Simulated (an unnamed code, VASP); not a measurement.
## Two plane-wave programs on KRuN

```
Ru K N
1.0
     2.89682   -1.67781    0.00000
     2.89682    1.67781    0.00000
    -1.92862    0.00000    5.71278
Ru K N
1 1 1
Cartesian
  1.3983 0.0000 3.1163
  5.2607 0.0000 0.3381
  3.3339 0.0000 2.6755
```

Change from the starting cell: volume scaled by 1.06.

Alike in both runs: task single point; functional PBE; k mesh 9 × 9 × 5; occupations fermi-dirac, width 0.05 eV; no spin polarisation.

```csv
,VASP,unnamed code
version,VASP 6.6.1,unnamed code
potentials or method,"VASP PAW PBE potentials, release 64 (Ru_pv, K_sv, N)",unnamed-code PAW
plane-wave cutoff (eV),520,420
valence electrons in the cell,28,30
```

```csv
,VASP,unnamed code,unnamed code less VASP
gap on the k mesh at the Fermi level (eV),0.52,0.52,0.000
least direct gap on the mesh (eV),1.12,1.12,-0.001
pressure (GPa),-6.4,-6.5,-0.11
largest component of the traceless stress (GPa),3.24,3.29,+0.054
rms of the force components (eV/Å),0.249,0.252,+0.0034
```

Atom by atom the forces differ by 0.004 eV/Å (rms over components). The two sets of potentials don't hold the same shells in valence.

Caveats: an odd mesh through Γ misses points on the zone boundary, where band edges often lie (VASP); odd divisions of the mesh miss points on the zone boundary, where band edges often lie, so the gap on the mesh can be too wide (unnamed code).

Time and hardware:

- unnamed code: 5 s of wall time on 2 threads of an Arm Neoverse V1, started by `dft run input.yaml --threads 2 --pin off --max-ram 5120MiB --backend cpu --events-out ev --progress --plain --runs-dir out`.

Each time is that of a single run on a shared host, so it is rough. A run may also have computed things that aren't shown. The unnamed code was a development build.
